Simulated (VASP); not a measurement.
# TiPt₃: energy at fixed spin moment

TiPt₃, Pm-3m (no. 221), 4 atoms in the cell. PBE, fixed spin moment; PAW potentials Pt, Ti_sv (PBE set).

The cell is changed on purpose: volume scaled by 0.97.

Volume against the source cell: 0.97.

## Input

INCAR.step1:
```
SYSTEM = TiPt3
ALGO     = Normal         ! electronic algorithm
EDIFF    = 1E-7           ! SCF threshold, eV
ENCUT    = 450            ! plane-wave cutoff, eV
GGA      = PE             ! functional
ISIF     = 2              ! what is computed and relaxed
ISMEAR   = 1              ! smearing method
ISPIN    = 2              ! spin polarisation
LASPH    = .TRUE.         ! aspherical terms in the spheres
LCHARG   = .FALSE.        ! write CHGCAR
LMAXMIX  = 4              ! l up to which the mixer works
LORBIT   = 11             ! projections on sites
LREAL    = .FALSE.        ! projectors in reciprocal space
LWAVE    = .FALSE.        ! write WAVECAR
MAGMOM   = 0 0 0 0        ! initial moments
NELM     = 200            ! most SCF steps
NUPDOWN  = 0.0            ! fixed moment
PREC     = Accurate       ! precision mode
SIGMA    = 0.1            ! smearing width, eV
```

INCAR.step2, as INCAR.step1 but for:
```
- MAGMOM = 0 0 0 0
- NUPDOWN = 0.0
+ MAGMOM = 0.1381 0.1381 0.1381 0.1381
+ NUPDOWN = 0.55
```

INCAR.step3 to INCAR.step9 change the same tags: MAGMOM = 0.2762 0.2762 0.2762 0.2762, 0.4144 0.4144 0.4144 0.4144, 0.5525 0.5525 0.5525 0.5525, 0.6906 0.6906 0.6906 0.6906, 0.8288 0.8288 0.8288 0.8288, 0.9669 0.9669 0.9669 0.9669, 1.105 1.105 1.105 1.105; NUPDOWN = 1.1, 1.66, 2.21, 2.76, 3.32, 3.87, 4.42.

INCAR.step10, as INCAR.step9 but for:
```
- NUPDOWN = 4.42
```

KPOINTS:
```
k-points
0
Gamma
  11 11 11
```

POSCAR:
```
TiPt3
1.0
    3.8576336722      0.0000000000      0.0000000000
    0.0000000000      3.8576336722      0.0000000000
    0.0000000000      0.0000000000      3.8576336722
Pt Ti
3 1
Direct
    0.5000000000      0.5000000000      0.0000000000
    0.5000000000      0.0000000000      0.5000000000
    0.0000000000      0.5000000000      0.5000000000
    0.0000000000      0.0000000000      0.0000000000
```

Commands (each step's output is kept before the next begins):
```
cat potpaw_PBE.64/Pt/POTCAR potpaw_PBE.64/Ti_sv/POTCAR > POTCAR
cp INCAR.step1 INCAR
mpirun -np 4 vasp_std > vasp.out
rm WAVECAR CHG
cp INCAR.step2 INCAR
mpirun -np 4 vasp_std > vasp.out
rm WAVECAR CHG
cp INCAR.step3 INCAR
mpirun -np 4 vasp_std > vasp.out
rm WAVECAR CHG
cp INCAR.step4 INCAR
mpirun -np 4 vasp_std > vasp.out
rm WAVECAR CHG
cp INCAR.step5 INCAR
mpirun -np 4 vasp_std > vasp.out
rm WAVECAR CHG
cp INCAR.step6 INCAR
mpirun -np 4 vasp_std > vasp.out
rm WAVECAR CHG
cp INCAR.step7 INCAR
mpirun -np 4 vasp_std > vasp.out
rm WAVECAR CHG
cp INCAR.step8 INCAR
mpirun -np 4 vasp_std > vasp.out
rm WAVECAR CHG
cp INCAR.step9 INCAR
mpirun -np 4 vasp_std > vasp.out
rm WAVECAR CHG
cp INCAR.step10 INCAR
mpirun -np 4 vasp_std > vasp.out
```

## Result

- Moment at the minimum, by a parabola through the lowest point and its neighbours (muB per cell): 0.00
- Energy there by the same parabola, against the smallest moment (meV/atom): 0.0
- Moment left free (muB per cell): 0.00

Energy at fixed total moment:

| Moment (muB per cell) | Energy (meV/atom) | Pressure (GPa) |
|---|---|---|
| 0.00 | 0.0 | 19.1 |
| 0.55 | 26.2 | 19.1 |
| 1.10 | 82.2 | 19.4 |
| 1.66 | 164.6 | 20.1 |
| 2.21 | 272.1 | 21.7 |
| 2.76 | 400.2 | 23.7 |
| 3.32 | 550.8 | 26.0 |
| 3.87 | 718.5 | 28.8 |
| 4.42 | 902.0 | 32.0 |

VASP 6.6.1 took 463 s on 4 cores (Intel Xeon Platinum 8259CL @ 2.50GHz (Skylake/Cascade Lake)), a shared host.
